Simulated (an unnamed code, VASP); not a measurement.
# CaSe: VASP beside the unnamed code

Aim: how closely do two programs agree when they are given the same cell, functional and k mesh? The cell is taken from a series of VASP runs on this material, whose earlier steps may have relaxed, scaled or displaced it; both programs get it as it stands.

Program: the unnamed code. Level of theory: plane waves, with VASP 6.6.1 beside it; relaxation of cell and atoms at LDA. Results are calculated unless marked as measured.

## (1) The starting structure

Symmetry: Fm-3m, No. 225, cubic system. Conventional cell: a = 5.801 Å, b = 5.801 Å, c = 5.801 Å, α = 90.00°, β = 90.00°, γ = 90.00°. Nearest to Se lie 6 Ca at 2.90 Å. Nearest to Ca lie 6 Se at 2.90 Å. Farther neighbours and most contacts between anions are not listed.

## (2) VASP: relaxation of cell and atoms, LDA

The relaxed volume is the usual yardstick between codes: its relative difference is about their pressure difference at one cell divided by the bulk modulus.

Lines of VASP's logs that name or quote its potential files are left out.

Contents of INCAR:

```
SYSTEM = CaSe
PREC = Accurate
ENCUT = 450
EDIFF = 1E-06
NELM = 100
ISMEAR = 0
SIGMA = 0.03
LREAL = .FALSE.
ALGO = Normal
GGA = CA
NBANDS = 14
LORBIT = 11
LWAVE = .FALSE.
LCHARG = .FALSE.
KPAR = 4
IBRION = 2
NSW = 50
ISIF = 3
EDIFFG = -0.006
```

Contents of POSCAR:

```
CaSe
1.0
    0.0000000000      2.9003081780      2.9003081780
    2.9003081780      0.0000000000      2.9003081780
    2.9003081780      2.9003081780      0.0000000000
Se Ca
1 1
Direct
    0.5000000000      0.5000000000      0.5000000000
    0.0000000000      0.0000000000      0.0000000000
```

Contents of KPOINTS:

```
Automatic mesh
0
Gamma
6 6 6
0 0 0
```

The projector-augmented-wave data sets are Se and Ca_sv (LDA family, release 64).

Started as:

```bash
mpirun -np 4 vasp_std
```

Numbers of over 12 decimals in the logs are rounded to 6 here.

Output:

```text
[banner, memory and clock lines left out]
running    4 mpi-ranks, on    1 nodes
 distrk:  each k-point on    1 cores,    4 groups
 distr:  one band on    1 cores,    1 groups

 POSCAR found type information on POSCAR SeCa
 POSCAR found :  2 types and       2 ions
 LDA part: xc-table for (Slater(with rela. corr.)+CA(PZ))
 , standard interpolation
 POSCAR, INCAR and KPOINTS ok, starting setup
 FFT: planning ... GRIDC
 FFT: planning ... GRID_SOFT
 FFT: planning ... GRID
 WAVECAR not read
 entering main loop
       N       E                     dE             d eps       ncg     rms          rms(c)
DAV:   1     0.977370585134E+02    0.97737E+02   -0.70330E+03   448   0.952E+02
DAV:   2    -0.649079965790E+01   -0.10423E+03   -0.99802E+02   556   0.246E+02
DAV:   3    -0.105846010130E+02   -0.40938E+01   -0.40615E+01   606   0.469E+01
DAV:   4    -0.107745237154E+02   -0.18992E+00   -0.18985E+00   612   0.890E+00
DAV:   5    -0.107760900876E+02   -0.15664E-02   -0.15663E-02   594   0.889E-01    0.441E+00
DAV:   6    -0.106144617462E+02    0.16163E+00   -0.21446E-01   532   0.243E+00    0.261E+00
DAV:   7    -0.105839012854E+02    0.30560E-01   -0.89825E-02   614   0.200E+00    0.767E-01
DAV:   8    -0.105821502349E+02    0.17511E-02   -0.75132E-03   556   0.752E-01    0.812E-02
DAV:   9    -0.105821063963E+02    0.43839E-04   -0.47717E-04   548   0.234E-01    0.467E-02
DAV:  10    -0.105821188627E+02   -0.12466E-04   -0.75861E-05   590   0.562E-02    0.168E-02
DAV:  11    -0.105821206893E+02   -0.18265E-05   -0.11629E-05   502   0.370E-02    0.474E-03
DAV:  12    -0.105821206525E+02    0.36827E-07   -0.36926E-07   308   0.683E-03
   1 F= -.10582121E+02 E0= -.10582121E+02  d E =-.105821E+02
 curvature:   0.00 expect dE= 0.000E+00 dE for cont linesearch  0.000E+00
 trial: gam= 0.00000 g(F)=  0.324E-60 g(S)=  0.254E-06 ort = 0.000E+00 (trialstep = 0.100E+01)
 search vector abs. value=  0.255E-06
 reached required accuracy - stopping structural energy minimisation
```

From OUTCAR (step 2):

```text
ion  position               nearest neighbor table
   1  0.500  0.500  0.500-   2 2.90   2 2.90   2 2.90   2 2.90   2 2.90   2 2.90
   2  0.000  0.000  0.000-   1 2.90   1 2.90   1 2.90   1 2.90   1 2.90   1 2.90

  LATTYP: Found a face centered cubic cell.
 ALAT       =     5.8006163560

 Subroutine GETGRP returns: Found 48 space group operations
 (whereof 48 operations were pure point group operations)

The static configuration has the point symmetry O_h .

 Found     16 irreducible k-points:

   k-points           NKPTS =     16   k-points in BZ     NKDIM =     16   number of bands    NBANDS=     14

   dimension x,y,z NGX =    28 NGY =   28 NGZ =   28
   dimension x,y,z NGXF=    56 NGYF=   56 NGZF=   56

   ENCUT  =  450.0 eV  33.07 Ry    5.75 a.u.   7.09  7.09  7.09*2*pi/ulx,y,z

   NELECT =      16.0000    total number of electrons

 k-points in reciprocal lattice and weights: Automatic mesh
   0.00000000  0.00000000  0.00000000       0.005
   0.16666667  0.00000000  0.00000000       0.037
   0.33333333  0.00000000  0.00000000       0.037
   0.50000000  0.00000000  0.00000000       0.019
   0.16666667  0.16666667  0.00000000       0.028
   0.33333333  0.16666667  0.00000000       0.111
   0.50000000  0.16666667  0.00000000       0.111
  -0.33333333  0.16666667  0.00000000       0.111
  -0.16666667  0.16666667  0.00000000       0.056
[...]
-0.33333333  0.33333333  0.16666667       0.111
  -0.33333333  0.50000000  0.16666667       0.056

 average (electrostatic) potential at core
       1 -59.9932       2 -45.2831

 E-fermi :   2.9524

 k-point     1 :       0.0000    0.0000    0.0000
  band No.  band energies     occupation
    ...
      4     -17.6344      2.00000
      5      -9.2697      2.00000
      6       2.7809      2.00000
      7       2.7809      2.00000
      8       2.7809      2.00000
      9       6.2119      0.00000
     10       6.2921      0.00000
     11       6.2921      0.00000
     12       6.2921      0.00000
     13       6.9626      0.00000
    ...

 k-point     2 :       0.1667    0.0000    0.0000
  band No.  band energies     occupation
    ...
      4     -17.6370      2.00000
      5      -9.0802      2.00000
      6       1.4849      2.00000
      7       2.3263      2.00000
      8       2.3263      2.00000
      9       6.2773      0.00000
     10       6.6816      0.00000
     11       6.6816      0.00000
     12       7.7211      0.00000
     13       7.7451      0.00000
    ...

 k-point     3 :       0.3333    0.0000    0.0000
  band No.  band energies     occupation
    ...
      4     -17.6421      2.00000
      5      -8.6680      2.00000
      6      -0.1381      2.00000
      7       1.6758      2.00000
      8       1.6758      2.00000
      9       6.6144      0.00000
     10       7.5767      0.00000
     11       7.5767      0.00000
     12       9.0004      0.00000
     13       9.3460      0.00000
    ...

  Total        0.0018753      0.0018753      0.0018753      0.0000000      0.0000000     -0.0000000
  in kB        0.0615782      0.0615782      0.0615782      0.0000000      0.0000000     -0.0000000
  external PRESSURE =       0.0615782 kB  Pullay stress =       0.0000000 kB

  energy-cutoff  :      450.00
  volume of cell :       48.79
      direct lattice vectors                 reciprocal lattice vectors
     0.000000000  2.900308178  2.900308178    -0.172395473  0.172395473  0.172395473
     2.900308178  0.000000000  2.900308178     0.172395473 -0.172395473  0.172395473
     2.900308178  2.900308178  0.000000000     0.172395473  0.172395473 -0.172395473

 POSITION                                       TOTAL-FORCE (eV/Angst)
 -----------------------------------------------------------------------------------
      2.90031      2.90031      2.90031         0.000000      0.000000      0.000000
      0.00000      0.00000      0.00000        -0.000000     -0.000000     -0.000000
 -----------------------------------------------------------------------------------
    total drift:                                0.000000      0.000000      0.000000

  FREE ENERGIE OF THE ION-ELECTRON SYSTEM (eV)
  ---------------------------------------------------
  free  energy   TOTEN  =       -10.5821206525 eV

  energy  without entropy=      -10.5821206525  energy(sigma->0) =      -10.58212065

 reached required accuracy - stopping structural energy minimisation

 total charge
# of ion       s       p       d       tot
------------------------------------------
    1        1.436   2.505   0.006   3.948
    2        2.037   5.850   0.275   8.162
--------------------------------------------------
tot          3.473   8.355   0.281  12.110

[... 3 further parts left out ...]
```

The gap is read on the k-mesh alone, so it is an upper bound where the band edges lie off the mesh. The run keeps the 48 symmetry operations of its start, so it cannot find a distortion of lower symmetry.

## (3) the unnamed code: relaxation of cell and atoms, LDA

The unnamed code runs on its default PAW (the set named soft_2) files.

The same cell, functional (in two slightly different forms), mesh and smearing now go to the unnamed code, which takes its cutoff from its data sets.

Contents of input.yaml:

```yaml
crystal:
  lattice:
    - [0.0, 2.900308178, 2.900308178]
    - [2.900308178, 0.0, 2.900308178]
    - [2.900308178, 2.900308178, 0.0]
  atoms:
    - { symbol: Se, position: [0.5, 0.5, 0.5] }
    - { symbol: Ca, position: [0.0, 0.0, 0.0] }
hamiltonian:
  xc: lda
  pseudopotentials: { kind: paw }
kpoints:
  mp_grid: { grid: [6, 6, 6] }
scf:
  occupations: { method: gaussian, width: 0.03 }
relax:
  f_tol: 0.01
  max_steps: 60
  cell: { stress_tol: 0.05 }
output:
  forces: true
  stress: true
```

Started as:

```bash
dft run input.yaml --threads 4 --pin off --max-ram 9216MiB --backend cpu --events-out ev --progress --plain --runs-dir out
```

Output:

```text
Engine: dft, aarch64-unknown-linux-gnu
Pseudopotentials: kind: paw
Pseudopotential: Se, paw, valence charge 16, recommended cutoff 420 eV (normal), Se.paw
Pseudopotential: Ca, paw, valence charge 10, recommended cutoff 420 eV (normal), Ca.paw
Functional definition: SPW92
  exchange = slater_x
  correlation = pw_c
Crystal: 2 atoms, lattice volume = 48.794 Å³
Basis set: ecut = 420 eV, 941 PW (Γ)
Bands: 17, of which v1, the nominal top of the filled ones, is band 13 counted from 1 (12 counted from 0)
Symmetry: 48 space group operations
Space group: Fm-3m (ITA 225), of the structure as read, at distance tolerance 3.7e-5 Å
k-points: 16 of 216
Non-local potential: Se, projectors of the file, l = 0: 2, l = 1: 2, l = 2: 3, l = 3: 1
Non-local potential: Ca, projectors of the file, l = 0: 3, l = 1: 2, l = 2: 2
PAW form: soft (Blöchl's): semilocal exchange-correlation on the pseudo side does not see the compensation charge
PAW frozen core: Se, regenerated for the run's functional, and the local potential with it (the file was generated under x = pbe(κ = 0.804, μ = 0.219515), c = pbe(β = 0.066725))
PAW frozen core: Ca, regenerated for the run's functional, and the local potential with it (the file was generated under x = pbe(κ = 0.804, μ = 0.219515), c = pbe(β = 0.066725))
PAW one-centre angular grid: Se, 590 points (default); XC on 64 Gauss nodes
PAW one-centre angular grid: Ca, 110 points (default); XC on 64 Gauss nodes
Initial density: superposition of atomic densities (neutral atoms: chi_scale 0, normalization atom), corrected by the library's trained network
Initial wavefunctions: pseudopotential atomic-orbital guess
Functional: x = slater, c = lda
SCF iter   1: F=—  HF=-7160.091661 eV  |F-HF|=—  |Δ(HF+E_count)|=         —  Δρ=4.87e-3  dr2=5.56e-3  ethr=1.77e-3  ⟨swp⟩=6.8  Hψ=1556  notcnv=0
preconditioner: auto → none  [insulator: Δε(μ)=1.718 eV  Ē_g=9.046 eV  σ=0.030 eV  W_gap=1.00  n_scr=14 (ndim 8)  ℏωp=15.0 eV  f_vac=0.000  D(μ)=0.00/eV (n_scr^D=0)  ε∞_Penn≈3.8]
SCF iter   2: F=—  HF=-7160.090543 eV  |F-HF|=—  |Δ(HF+E_count)|=   1.12e-3  Δρ=2.28e-3  dr2=1.25e-3  ethr=2.14e-5  ⟨swp⟩=2.8  Hψ=584  notcnv=0
SCF iter   3: F=—  HF=-7160.090519 eV  |F-HF|=—  |Δ(HF+E_count)|=   2.44e-5  Δρ=7.42e-4  dr2=3.22e-4  ethr=4.79e-6  ⟨swp⟩=2.0  Hψ=376  notcnv=0
SCF iter   4: F=—  HF=-7160.090398 eV  |F-HF|=—  |Δ(HF+E_count)|=   1.21e-4  Δρ=1.52e-4  dr2=3.91e-6  ethr=1.24e-6  ⟨swp⟩=3.0  Hψ=501  notcnv=0
SCF iter   5: F=—  HF=-7160.090401 eV  |F-HF|=—  |Δ(HF+E_count)|=   2.85e-6  Δρ=1.42e-5  dr2=2.98e-8  ethr=1.51e-8  ⟨swp⟩=1.1  Hψ=287  notcnv=0
SCF iter   6: F=-7160.090401 eV  HF=-7160.090401 eV  |F-HF|=1.35e-9  |Δ(HF+E_count)|=   1.17e-9  Δρ=3.39e-6  dr2=2.92e-9  ethr=1.15e-10  ⟨swp⟩=2.0  Hψ=946  notcnv=0
SCF 1 converged in 6 iterations: F = -7160.090401 eV  dr2 = 2.92e-9
  greatest PAW one-centre occupation: 1.000 electrons in one spin orbital (limit 2), on the Se atom at site 0 (counted from 0), in its partial waves of l = 2
relax step   1: F+E_penalty+E_count = -7160.09040061 eV  Δ(F+E_penalty+E_count) = +0.000e0 eV  max|allowed force component| = 4.707e-29 eV/Å  Δτ_max = 0.0000 Å  P = -0.265 GPa  Ω = 48.794 Å³  (6 SCF iters, dr2 threshold 1.00e-7 eV, accepted)
[...]
relax step   2: F+E_penalty+E_count = -7160.09057213 eV  Δ(F+E_penalty+E_count) = -1.715e-4 eV  max|allowed force component| = 3.629e-29 eV/Å  Δτ_max = 0.0000 Å  P = +0.141 GPa  Ω = 48.447 Å³  energy of the carried Pulay correction = +3.489e-5 eV  (4 SCF iters, dr2 threshold 1.76e-7 eV, accepted)
[...]
relax step   3: F+E_penalty+E_count = -7160.09061251 eV  Δ(F+E_penalty+E_count) = -4.038e-5 eV  max|allowed force component| = 6.705e-30 eV/Å  Δτ_max = 0.0000 Å  P = -0.001 GPa  Ω = 48.567 Å³  energy of the carried Pulay correction = +2.278e-5 eV  (4 SCF iters, dr2 threshold 5.00e-8 eV, accepted)
[...]
relax step   4: F+E_penalty+E_count = -7160.09058932 eV  Δ(F+E_penalty+E_count) = +2.319e-5 eV  max|allowed force component| = 6.409e-30 eV/Å  Δτ_max = 0.0000 Å  P = -0.001 GPa  Ω = 48.567 Å³  stress off target by 1.09e-3 GPa  SCF on the basis re-selected at this cell (its energy is not comparable with the rows above)  (4 SCF iters)
basis re-selected at this cell: Δ(F+E_penalty+E_count) = +2.319e-5 eV, ΔP = -0.000 GPa vs the last step (what re-selecting the basis moved, of the pressure what is left beyond the Pulay correction that the steps carried, after the strain that the cell walked since its last selection, with what the two solves' SCF thresholds leave and, on support functions, any second-order correction that the steps lacked; it is no m [...]
SCF converged after 4 iterations
Free energy (F): -7160.090589 eV
Harris-Foulkes:  -7160.090589 eV  (|F-HF|=1.82e-12)
Internal energy: -7160.090589 eV  (E = F + TS)
E sigma→0 (E₀):  -7160.090589 eV
Fermi energy:    8.423467 eV
--- Per-component energies (eV) ---
  E_band       = -499.573199
  E_kinetic    = 400.146609
  E_local      = -3132.621440  (includes V_loc(G=0)·N_el)
  E_nonlocal   = -523.295983
  E_hartree    = 1439.363487
  E_xc         = -241.110831
  E_vxc        = -271.503979  (∫ρ·V_xc dr)
  E_paw        = -2642.496352  (= ΣΔE_a)
  E_vpaw       = 148.975192  (= ΣTr[D̂ρ^β])
  E_aug_tail   = -0.000622  (compensation charges beyond the density's cutoff)
  E_ewald      = -2462.575985
  E_core_change = 2.500528  (= ΣΔE_core)
  E_smearing   = -0.000000  (= −TS)
  E_closure    = -0.000000  (closes the sum)
  Σ components = -7160.090589   (vs F -7160.090589, Δ=0.00e0)
--- Forces (eV/Å), atoms counted from 1 ---
  atom   1  Se     0.00000000    -0.00000000     0.00000000
  atom   2  Ca    -0.00000000     0.00000000    -0.00000000
  max |Σ_I F_I| component: 1.24e-29 eV/Å
--- Stress (GPa, compression-positive) ---
       -0.001091      -0.000000      -0.000000
       -0.000000      -0.001091      -0.000000
       -0.000000      -0.000000      -0.001091
  P = ⅓ Tr σ = -0.0011 GPa (-0.011 kbar)
--- Relaxed structure (3 steps of the walk, 3 accepted, 1 SCFs on fresh bases) ---
  F+E_penalty+E_count = -7160.09058932 eV   max|allowed force component| = 6.409e-30 eV/Å   (the final SCF, on the basis selected at the relaxed cell)
  cell:  # Å, volume = 48.5670 Å³
    - [0, 2.895812, 2.895812]
    - [2.895812, 0, 2.895812]
    - [2.895812, 2.895812, 0]
  atoms:
    - { symbol: Se, position: [0.5, 0.5, 0.5] }
    - { symbol: Ca, position: [0, 0, 0] }
```

The job ended after 2.5 s (4 threads of Arm Neoverse V1, shared host; peak memory 0.35 GiB; 4 s of CPU time).

## (4) Differences

Known differences besides the potentials themselves: the two LDA forms differ slightly; both relaxations stop at a tolerance, which leaves soft axes loose, and VASP keeps its plane-wave basis; the data sets hold 26 valence electrons in the unnamed code (default PAW (the set named soft_2) files) and 16 in VASP; the cutoff is 420 eV in the unnamed code and 450 eV in VASP; VASP's log shows a relativistic correction to its local exchange, the unnamed code's none; the unnamed code adds a Pulay correction to the stress that steers its cell, VASP none. Total energies have different zeros and are not compared.

The two programs side by side:

```
                                         quantity  unnamed  VASP  difference
                                      volume (Å³)   48.57  48.79     -0.46 %
edge a after relaxation, in the typed setting (Å)   4.095  4.102     -0.16 %
```

The walks stopped with 0.00 GPa left in the unnamed code and 0.01 GPa in VASP; each walk ends within a tolerance, so the volume difference is uncertain by about these residues over the bulk modulus, most in soft cells.

## (5) Results

| Quantity | Value |
| --- | --- |
| difference in volume (relaxation of cell and atoms, LDA) | -0.46 % |

What this shows: The difference in volume is -0.46 % (relaxation of cell and atoms, LDA), within the 1.2 % picked in this series as the mark of a large difference, as far as the stopping tolerances let one tell. Such differences can come from data sets, numerical settings and the points named under the comparisons, not from the functional's error against experiment.

[Lines on the potential files, build, host, timing and source positions are cut from VASP's logs without a mark.]

[Logs are printed without paths, hosts, clocks, repeated set-up lines and the standing remarks that a program may print on its own settings, such as how far it seeks lower states.]

[Hosts, paths, dates, database ids (printed as entryN), source tags and the programs' standing remarks are cut or masked in the printed files.]
